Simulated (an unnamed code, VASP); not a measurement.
# AlAs in two plane-wave programs

One calculation is typed for both programs; each brings its own data sets and cutoff. How far apart do they land? The cell is taken from a series of runs on this material, whose earlier steps may have relaxed, scaled, displaced or heated it; both programs get it as it stands.

Calculated with the unnamed code; plane waves, with VASP 6.6.1 beside it; single point at PBE with D3(BJ) and single point at RPBE.

## 1. The starting structure

It takes space group F-43m (No. 216, cubic). Conventional cell: a = 5.641 Å, b = 5.641 Å, c = 5.641 Å, α = 90.00°, β = 90.00°, γ = 90.00°. Nearest to As lie 4 Al at 2.44 Å. Nearest to Al lie 4 As at 2.44 Å. Farther neighbours are not listed.

Coordinates:

```xyz
2
Lattice="0.0000 2.8205 2.8205 2.8205 0.0000 2.8205 2.8205 2.8205 0.0000" Properties=species:S:1:pos:R:3 pbc="T T T"
As    4.2308    4.2308    4.2308
Al    0.0000    0.0000    0.0000
```

## 2. VASP: single point, PBE with D3(BJ)

With cell and atoms fixed, the geometry can't cause a difference; cores, projectors, grids and the points listed under the comparison can.

Lines of VASP's logs that name or quote its potential files are left out.

INCAR reads:

```
SYSTEM = AlAs
PREC = Accurate
ENCUT = 520
EDIFF = 1E-06
NELM = 100
ISMEAR = 0
SIGMA = 0.03
LREAL = .FALSE.
ALGO = Normal
GGA = PE
IVDW = 12
NBANDS = 10
LORBIT = 11
LWAVE = .FALSE.
LCHARG = .FALSE.
KPAR = 2
ISIF = 2
```

POSCAR reads:

```
AlAs
1.0
    0.0000000000      2.8205202100      2.8205202100
    2.8205202100      0.0000000000      2.8205202100
    2.8205202100      2.8205202100      0.0000000000
As Al
1 1
Direct
    0.7500000000      0.7500000000      0.7500000000
    0.0000000000      0.0000000000      0.0000000000
```

KPOINTS reads:

```
Automatic mesh
0
Gamma
6 6 6
0 0 0
```

The projector-augmented-wave data sets are As_GW and Al_GW (PBE family, release 64).

Command:

```bash
$ mpirun -np 2 vasp_std
```

Numbers of over 12 decimals in the logs are rounded to 6 here.

The program printed:

```text
[banner, memory and clock lines left out]
running    2 mpi-ranks, on    1 nodes
 distrk:  each k-point on    1 cores,    2 groups
 distr:  one band on    1 cores,    1 groups

 POSCAR found type information on POSCAR AsAl
 POSCAR found :  2 types and       2 ions
 LDA part: xc-table for (Slater+PW92), standard interpolation
 POSCAR, INCAR and KPOINTS ok, starting setup
 FFT: planning ... GRIDC
 FFT: planning ... GRID_SOFT
 FFT: planning ... GRID
 WAVECAR not read
 entering main loop
       N       E                     dE             d eps       ncg     rms          rms(c)
DAV:   1     0.148581892169E+02    0.14858E+02   -0.37827E+03   320   0.668E+02
DAV:   2    -0.864620313770E+01   -0.23504E+02   -0.22999E+02   432   0.870E+01
DAV:   3    -0.957844697030E+01   -0.93224E+00   -0.93103E+00   406   0.196E+01
DAV:   4    -0.959251129664E+01   -0.14064E-01   -0.14062E-01   418   0.236E+00
DAV:   5    -0.959269591543E+01   -0.18462E-03   -0.18461E-03   396   0.276E-01    0.276E+00
DAV:   6    -0.939779833269E+01    0.19490E+00   -0.34479E-01   350   0.234E+00    0.151E+00
DAV:   7    -0.936250326155E+01    0.35295E-01   -0.17851E-01   378   0.183E+00    0.462E-01
DAV:   8    -0.936326101640E+01   -0.75775E-03   -0.13179E-02   346   0.605E-01    0.578E-02
DAV:   9    -0.936345367723E+01   -0.19266E-03   -0.54456E-04   404   0.142E-01    0.259E-02
DAV:  10    -0.936352115806E+01   -0.67481E-04   -0.11231E-04   378   0.603E-02    0.480E-03
DAV:  11    -0.936352376457E+01   -0.26065E-05   -0.15197E-05   376   0.191E-02    0.429E-03
DAV:  12    -0.936352302926E+01    0.73532E-06   -0.36822E-06   350   0.828E-03
   1 F= -.10005133E+02 E0= -.10005133E+02  d E =-.995815E-18
```

Hardware: 2 MPI ranks of Intel Xeon 6975P-C (Granite Rapids), shared host.

From OUTCAR (step 2):

```text
ion  position               nearest neighbor table
   1  0.750  0.750  0.750-   2 2.44   2 2.44   2 2.44   2 2.44
   2  0.000  0.000  0.000-   1 2.44   1 2.44   1 2.44   1 2.44

  LATTYP: Found a face centered cubic cell.
 ALAT       =     5.6410404200

 Subroutine GETGRP returns: Found 24 space group operations
 (whereof 24 operations were pure point group operations)

The static configuration has the point symmetry T_d .

 Found     16 irreducible k-points:

   k-points           NKPTS =     16   k-points in BZ     NKDIM =     16   number of bands    NBANDS=     10

   dimension x,y,z NGX =    30 NGY =   30 NGZ =   30
   dimension x,y,z NGXF=    60 NGYF=   60 NGZF=   60

   ENCUT  =  520.0 eV  38.22 Ry    6.18 a.u.   7.42  7.42  7.42*2*pi/ulx,y,z

   NELECT =       8.0000    total number of electrons

 k-points in reciprocal lattice and weights: Automatic mesh
   0.00000000  0.00000000  0.00000000       0.005
   0.16666667  0.00000000  0.00000000       0.037
   0.33333333  0.00000000  0.00000000       0.037
   0.50000000  0.00000000  0.00000000       0.019
   0.16666667  0.16666667  0.00000000       0.028
   0.33333333  0.16666667  0.00000000       0.111
   0.50000000  0.16666667  0.00000000       0.111
  -0.33333333  0.16666667  0.00000000       0.111
  -0.16666667  0.16666667  0.00000000       0.056
[...]
-0.33333333  0.33333333  0.16666667       0.111
  -0.33333333  0.50000000  0.16666667       0.056

 average (electrostatic) potential at core
       1 -49.9455       2 -53.8654

 E-fermi :   3.6873

 k-point     1 :       0.0000    0.0000    0.0000
  band No.  band energies     occupation
      1      -8.4125      2.00000
      2       3.5147      2.00000
      3       3.5147      2.00000
      4       3.5147      2.00000
      5       5.6445      0.00000
      6       7.8158      0.00000
      7       7.8158      0.00000
      8       7.8158      0.00000
      9      12.4373      0.00000
    ...

 k-point     2 :       0.1667    0.0000    0.0000
  band No.  band energies     occupation
      1      -8.1403      2.00000
      2       1.4104      2.00000
      3       3.2484      2.00000
      4       3.2484      2.00000
      5       6.3875      0.00000
      6       8.2561      0.00000
      7       8.2561      0.00000
      8       8.7533      0.00000
      9      11.7558      0.00000
    ...

 k-point     3 :       0.3333    0.0000    0.0000
  band No.  band energies     occupation
      1      -7.4497      2.00000
      2      -1.0121      2.00000
      3       2.8439      2.00000
      4       2.8439      2.00000
      5       5.9177      0.00000
      6       8.3865      0.00000
      7       8.3865      0.00000
      8      11.0620      0.00000
      9      12.5811      0.00000
    ...

 Edisp (eV)   -0.64161

  Total       0.30478     0.30478     0.30478     0.00000     0.00000     0.00000
  in kB      10.88121    10.88121    10.88121     0.00000     0.00000     0.00000
  external pressure =       10.88 kB  Pullay stress =        0.00 kB

  energy-cutoff  :      520.00
  volume of cell :       44.88
      direct lattice vectors                 reciprocal lattice vectors
     0.000000000  2.820520210  2.820520210    -0.177272263  0.177272263  0.177272263
     2.820520210  0.000000000  2.820520210     0.177272263 -0.177272263  0.177272263
     2.820520210  2.820520210  0.000000000     0.177272263  0.177272263 -0.177272263

 POSITION                                       TOTAL-FORCE (eV/Angst)
 -----------------------------------------------------------------------------------
      4.23078      4.23078      4.23078         0.000000      0.000000     -0.000000
      0.00000      0.00000      0.00000        -0.000000     -0.000000      0.000000
 -----------------------------------------------------------------------------------
    total drift:                                0.000000      0.000000      0.000000

  FREE ENERGIE OF THE ION-ELECTRON SYSTEM (eV)
  ---------------------------------------------------
  free  energy   TOTEN  =       -10.0051334417 eV

  energy  without entropy=      -10.0051334417  energy(sigma->0) =      -10.00513344

 total charge
# of ion       s       p       d       tot
------------------------------------------
    1        1.171   1.666   0.025   2.862
    2        0.479   0.467   0.072   1.018
--------------------------------------------------
tot          1.650   2.133   0.097   3.880

[... 3 further parts left out ...]
```

The run ends at a pressure of 1.09 GPa.

## 3. The unnamed code: single point, PBE with D3(BJ)

The unnamed code runs on its default PAW (the set named soft_2) files.

The same cell, functional, mesh and smearing now go to the unnamed code, which takes its cutoff from its data sets.

input.yaml reads:

```yaml
crystal:
  lattice:
    - [0.0, 2.82052021, 2.82052021]
    - [2.82052021, 0.0, 2.82052021]
    - [2.82052021, 2.82052021, 0.0]
  atoms:
    - { symbol: As, position: [0.75, 0.75, 0.75] }
    - { symbol: Al, position: [0.0, 0.0, 0.0] }
hamiltonian:
  xc: pbe
  pseudopotentials: { kind: paw }
  dispersion: d3bj
kpoints:
  mp_grid: { grid: [6, 6, 6] }
scf:
  occupations: { method: gaussian, width: 0.03 }
  n_extra_bands: 4
output:
  forces: true
  stress: true
  eigenvalues: true
```

Command:

```bash
$ dft run input.yaml --threads 2 --pin off --max-ram 4608MiB --backend cpu --events-out ev --progress --plain --runs-dir out
```

The program printed:

```text
scf.n_extra_bands = 4 over 9 filled bands (N_el = 18.0): the run solves 13 bands
Engine: dft, aarch64-unknown-linux-gnu
Pseudopotentials: kind: paw
Pseudopotential: As, paw, valence charge 15, recommended cutoff 420 eV (normal), As.paw
Pseudopotential: Al, paw, valence charge 3, recommended cutoff 420 eV (normal), Al.paw
Functional definition: PBE
  parameter kappa = 0.804
  parameter beta = 0.066725
  exchange = pbe_x(kappa = kappa, mu = beta*pi^2/3)
  correlation = pbe_c(beta = beta)
Crystal: 2 atoms, lattice volume = 44.876 Å³
Basis set: ecut = 420 eV, 893 PW (Γ), exchange–correlation on 54×54×54 points (8 copies of the dense FFT grid, shifted against one another)
Bands: 13, of which v1, the nominal top of the filled ones, is band 9 counted from 1 (8 counted from 0)
Symmetry: 24 space group operations
Space group: F-43m (ITA 216), of the structure as read, at distance tolerance 3.6e-5 Å
k-points: 16 of 216 (time reversal used)
Non-local potential: As, projectors of the file, l = 0: 2, l = 1: 2, l = 2: 3, l = 3: 1
Non-local potential: Al, projectors of the file, l = 0: 2, l = 1: 2, l = 2: 1
PAW form: soft (Blöchl's): semilocal exchange-correlation on the pseudo side does not see the compensation charge
PAW one-centre angular grid: As, 590 points (default); XC on 64 Gauss nodes
PAW one-centre angular grid: Al, 110 points (default); XC on 64 Gauss nodes
Initial density: superposition of atomic densities (neutral atoms: chi_scale 0, normalization atom), corrected by the library's trained network
Initial wavefunctions: pseudopotential atomic-orbital guess
Functional: x = pbe(κ = 0.804, μ = 0.219515), c = pbe(β = 0.066725)
SCF iter   1: F=—  HF=-5395.224537 eV  |F-HF|=—  |Δ(HF+E_count)|=         —  Δρ=1.38e-3  dr2=1.52e-3  ethr=1.77e-3  ⟨swp⟩=5.8  Hψ=1277  notcnv=0
preconditioner: auto → none  [insulator: Δε(μ)=1.403 eV  Ē_g=9.961 eV  σ=0.030 eV  W_gap=1.00  n_scr=14 (ndim 8)  ℏωp=15.7 eV  f_vac=0.005  D(μ)=0.00/eV (n_scr^D=0)  ε∞_Penn≈3.5]
SCF iter   2: F=—  HF=-5395.224011 eV  |F-HF|=—  |Δ(HF+E_count)|=   5.26e-4  Δρ=4.19e-4  dr2=7.10e-5  ethr=8.43e-6  ⟨swp⟩=2.1  Hψ=436  notcnv=0
SCF iter   3: F=—  HF=-5395.224010 eV  |F-HF|=—  |Δ(HF+E_count)|=   4.84e-7  Δρ=1.68e-4  dr2=7.51e-6  ethr=3.95e-7  ⟨swp⟩=2.1  Hψ=263  notcnv=0
SCF iter   4: F=—  HF=-5395.224020 eV  |F-HF|=—  |Δ(HF+E_count)|=   9.54e-6  Δρ=2.58e-5  dr2=3.61e-7  ethr=4.17e-8  ⟨swp⟩=2.0  Hψ=352  notcnv=0
iter 5 did not close the SCF: its close was put off for the readings that it lacked (scf_convergence_deferred on its scf_iter line)
SCF iter   5: F=-5395.224019 eV  HF=-5395.224019 eV  |F-HF|=2.41e-8  |Δ(HF+E_count)|=   4.15e-7  Δρ=1.03e-5  dr2=2.44e-8  ethr=2.00e-9  ⟨swp⟩=2.0  Hψ=352  notcnv=0
SCF iter   6: F=-5395.224019 eV  HF=-5395.224019 eV  |F-HF|=7.79e-10  |Δ(HF+E_count)|=   3.07e-8  Δρ=9.64e-7  dr2=4.33e-10  ethr=1.36e-10  ⟨swp⟩=2.0  Hψ=671  notcnv=0
SCF 1 converged in 6 iterations: F = -5395.224019 eV  dr2 = 4.33e-10
  greatest PAW one-centre occupation: 0.999 electrons in one spin orbital (limit 2), on the As atom at site 0 (counted from 0), in its partial waves of l = 2
SCF converged after 6 iterations
Free energy (F): -5395.224019 eV
Harris-Foulkes:  -5395.224019 eV  (|F-HF|=7.79e-10)
Internal energy: -5395.224019 eV  (E = F + TS)
E sigma→0 (E₀):  -5395.224019 eV
Fermi energy:    7.199385 eV
--- Per-component energies (eV) ---
  E_band       = -264.278505
  E_kinetic    = 127.177393
  E_local      = -2105.647538  (includes V_loc(G=0)·N_el)
  E_nonlocal   = -659.912438
  E_hartree    = 1127.594745
  E_xc         = -119.264003
  E_vxc        = -108.658650  (∫ρ·V_xc dr)
  E_paw        = -2303.093063  (= ΣΔE_a)
  E_vpaw       = 227.574178  (= ΣTr[D̂ρ^β])
  E_aug_tail   = 0.000005  (compensation charges beyond the density's cutoff)
  E_ewald      = -1461.437350
  E_disp       = -0.641769  (pairwise vdW)
  E_smearing   = -0.000000  (= −TS)
  E_closure    = 0.000000  (closes the sum)
  Σ components = -5395.224019   (vs F -5395.224019, Δ=0.00e0)
--- Forces (eV/Å), atoms counted from 1 ---
  atom   1  As     0.00000000     0.00000000     0.00000000
  atom   2  Al    -0.00000000     0.00000000    -0.00000000
  max |Σ_I F_I| component: 2.12e-16 eV/Å
--- Stress (GPa, compression-positive) ---
        0.961327      -0.000000      -0.000000
        0.000000       0.961327       0.000000
       -0.000000       0.000000       0.961327
  P = ⅓ Tr σ = 0.9613 GPa (9.613 kbar)
--- Band table (eV; the first three rows and the last of 16) ---
  k-point 0: bands = [... 5 lower, -5.4350, 6.4877, 6.4877, 6.4877, 8.6242, 10.8059, 10.8059, 10.8059]
  k-point 1: bands = [... 5 lower, -5.1635, 4.3888, 6.2233, 6.2233, 9.3717, 11.2448, 11.2448, 11.7362]
  k-point 2: bands = [... 5 lower, -4.4750, 1.9720, 5.8209, 5.8209, 8.9027, 11.3725, 11.3725, 14.0411]
  k-point 15: bands = [... 5 lower, -3.4108, 1.2734, 3.5240, 3.7742, 9.6621, 10.6293, 13.6613, 14.3761]
```

The job ended after 1.2 s (2 threads of Arm Neoverse N1, shared host; peak memory 0.26 GiB).

The run ends at a pressure of 0.96 GPa.

## 4. Side by side

Known differences besides the potentials themselves: the data sets hold 18 valence electrons in the unnamed code (default PAW (the set named soft_2) files) and 8 in VASP; the cutoff is 420 eV in the unnamed code and 520 eV in VASP; VASP leaves aspherical gradient terms in its spheres out (LASPH is not set), the unnamed code keeps them. Total energies have different zeros and are not compared.

Both answers:

```csv
quantity,unnamed code,VASP,difference
pressure (GPa),0.96,1.09,-0.13
gap on the k mesh (eV),1.423,1.413,+0.010
```

A gap on the mesh is an upper bound, since the band edges may lie between its points. The unnamed code's pressure holds a Pulay correction of 0.03 GPa; VASP's holds none.

## 5. The unnamed code: single point, RPBE

A single point gives forces, pressure and levels at one fixed geometry, so differences don't come from the geometry; what else differs is listed under the comparison. The cell compared in this pair holds 47.39 Å³, against 44.88 Å³ for the pair before.

The cell is taken from a series of runs on this material, whose earlier steps may have relaxed, scaled, displaced or heated it; both programs get it as it stands.

input.yaml, the sections that differ from step 3:

```yaml
crystal:
  lattice:
    - [0.0, 2.87219515, 2.87219515]
    - [2.87219515, 0.0, 2.87219515]
    - [2.87219515, 2.87219515, 0.0]
  atoms:
    - { symbol: As, position: [0.75, 0.75, 0.75] }
    - { symbol: Al, position: [0.0, 0.0, 0.0] }
hamiltonian:
  xc: rpbe
  pseudopotentials: { kind: paw }
output:
  forces: true
  stress: true
  eigenvalues: true
  write_density: true
  write_potential: true
  elf: true
  volumetric_format: npy
# kpoints, scf: as in step 3
```

The program printed:

```text
[...]
Crystal: 2 atoms, lattice volume = 47.388 Å³
Basis set: ecut = 420 eV, 941 PW (Γ), exchange–correlation on 60×60×60 points (8 copies of the dense FFT grid, shifted against one another)
Bands: 13, of which v1, the nominal top of the filled ones, is band 9 counted from 1 (8 counted from 0)
[... 1 set-up line as in the run before ...]
[...]
k-points: 16 of 216 (time reversal used)
[...]
P = ⅓ Tr σ = 0.9453 GPa (9.453 kbar)
--- Band table (eV; the first three rows and the last of 16) ---
  k-point 0: bands = [... 5 lower, -5.5958, 5.9934, 5.9934, 5.9934, 7.8366, 10.2437, 10.2437, 10.2437]
  k-point 1: bands = [... 5 lower, -5.3434, 3.9539, 5.7430, 5.7430, 8.6839, 10.6642, 10.6642, 11.0718]
  k-point 2: bands = [... 5 lower, -4.7107, 1.6689, 5.3584, 5.3584, 8.2918, 10.8346, 10.8346, 13.3872]
  k-point 15: bands = [... 5 lower, -3.7498, 0.9651, 3.2292, 3.4638, 9.2383, 10.0963, 12.9962, 13.6904]
[key lines of the parts left out:]
SCF converged after 6 iterations
Free energy (F): -5403.418595 eV
Fermi energy:    6.791817 eV
```

Run time: 1.7 s. Hardware: 2 threads of Arm Neoverse N1, shared host; peak memory 0.27 GiB.

The run ends at a pressure of 0.95 GPa.

## 6. VASP: single point, RPBE

The same cell, functional, mesh and smearing now go to VASP, with its own data sets and cutoff.

Changes to INCAR since step 2:

```diff
@@ -9,4 +9,3 @@
 ALGO = Normal
-GGA = PE
-IVDW = 12
+GGA = RP
 NBANDS = 10
```

POSCAR reads:

```
AlAs
1.0
    0.0000000000      2.8721951500      2.8721951500
    2.8721951500      0.0000000000      2.8721951500
    2.8721951500      2.8721951500      0.0000000000
As Al
1 1
Direct
    0.7500000000      0.7500000000      0.7500000000
    0.0000000000      0.0000000000      0.0000000000
```

KPOINTS is that of step 2.

Command:

```bash
$ mpirun -np 2 vasp_std
```

The program printed:

```text
[banner, memory and clock lines left out]
running    2 mpi-ranks, on    1 nodes
[...]
|                                                                             |
|               ----> ADVICE to this user running VASP <----                  |
|                                                                             |
|     You enforced a specific xc type in the INCAR file but a different       |
|     [... a line on the potential file left out ...]
|     I HOPE YOU KNOW WHAT YOU ARE DOING!                                     |
|                                                                             |

 LDA part: xc-table for (Slater+PW92), standard interpolation
 POSCAR, INCAR and KPOINTS ok, starting setup
[...]
entering main loop
       N       E                     dE             d eps       ncg     rms          rms(c)
DAV:   1     0.125906537141E+02    0.12591E+02   -0.36540E+03   320   0.650E+02
DAV:   2    -0.813360994347E+01   -0.20724E+02   -0.20245E+02   446   0.867E+01
DAV:   3    -0.897054095335E+01   -0.83693E+00   -0.83577E+00   432   0.181E+01
DAV:   4    -0.898225746477E+01   -0.11717E-01   -0.11715E-01   410   0.217E+00
[...]
DAV:  10    -0.881126015287E+01   -0.22955E-03   -0.53211E-04   352   0.130E-01    0.803E-03
DAV:  11    -0.881126315111E+01   -0.29982E-05   -0.30210E-05   414   0.262E-02    0.526E-03
DAV:  12    -0.881126271348E+01    0.43763E-06   -0.66215E-06   346   0.116E-02
   1 F= -.88112627E+01 E0= -.88112627E+01  d E =-.313586E-21
```

OUTCAR, selected parts (step 6):

```text
  Total        0.2930961      0.2930961      0.2930961     -0.0000000     -0.0000000      0.0000000
  in kB        9.9094321      9.9094321      9.9094321     -0.0000000     -0.0000000      0.0000000
  external PRESSURE =       9.9094321 kB  Pullay stress =       0.0000000 kB

 POSITION                                       TOTAL-FORCE (eV/Angst)
 -----------------------------------------------------------------------------------
      4.30829      4.30829      4.30829         0.000000      0.000000     -0.000000
      0.00000      0.00000      0.00000        -0.000000     -0.000000      0.000000
 -----------------------------------------------------------------------------------
    total drift:                                0.000000      0.000000      0.000000

  FREE ENERGIE OF THE ION-ELECTRON SYSTEM (eV)
  ---------------------------------------------------
  free  energy   TOTEN  =        -8.8112627135 eV

  energy  without entropy=       -8.8112627135  energy(sigma->0) =       -8.81126271

[... 1 part as in an earlier step ...]

[... 2 further parts left out ...]
[key lines of the parts left out:]
E-fermi :   3.3662
```

The run ends at a pressure of 0.99 GPa.

## 7. Differences

What differs besides the data sets and the points named for the pairs above, as far as they apply: the unnamed code makes its cores anew for this functional, VASP keeps those of its PBE data sets. Total energies have different zeros and are not compared.

The two programs side by side:

```csv
quantity,unnamed code,VASP,difference
pressure (GPa),0.95,0.99,-0.05
gap on the k mesh (eV),1.597,1.589,+0.008
```

A gap on the mesh is an upper bound, since the band edges may lie between its points. The unnamed code's pressure holds a Pulay correction of 0.03 GPa; VASP's holds none.

## 8. Results

| Quantity | Value |
| --- | --- |
| difference in gap on the k mesh (single point, PBE with D3(BJ)) | 0.010 eV |
| difference in gap on the k mesh (single point, RPBE) | 0.0081 eV |

In words: The difference in gap on the k mesh is 0.010 eV (single point, PBE with D3(BJ)), within the 0.08 eV picked in this series as the mark of a large difference. Such differences can come from data sets, numerical settings and the points named under the comparisons, not from the functional's error against experiment.

[Lines on the potential files, build, host, timing and source positions are cut from VASP's logs without a mark.]

[Logs are printed without paths, hosts, clocks, repeated set-up lines and the standing remarks that a program may print on its own settings, such as how far it seeks lower states.]

[Hosts, paths, dates, database ids (printed as entryN), source tags and the programs' standing remarks are cut or masked in the printed files.]
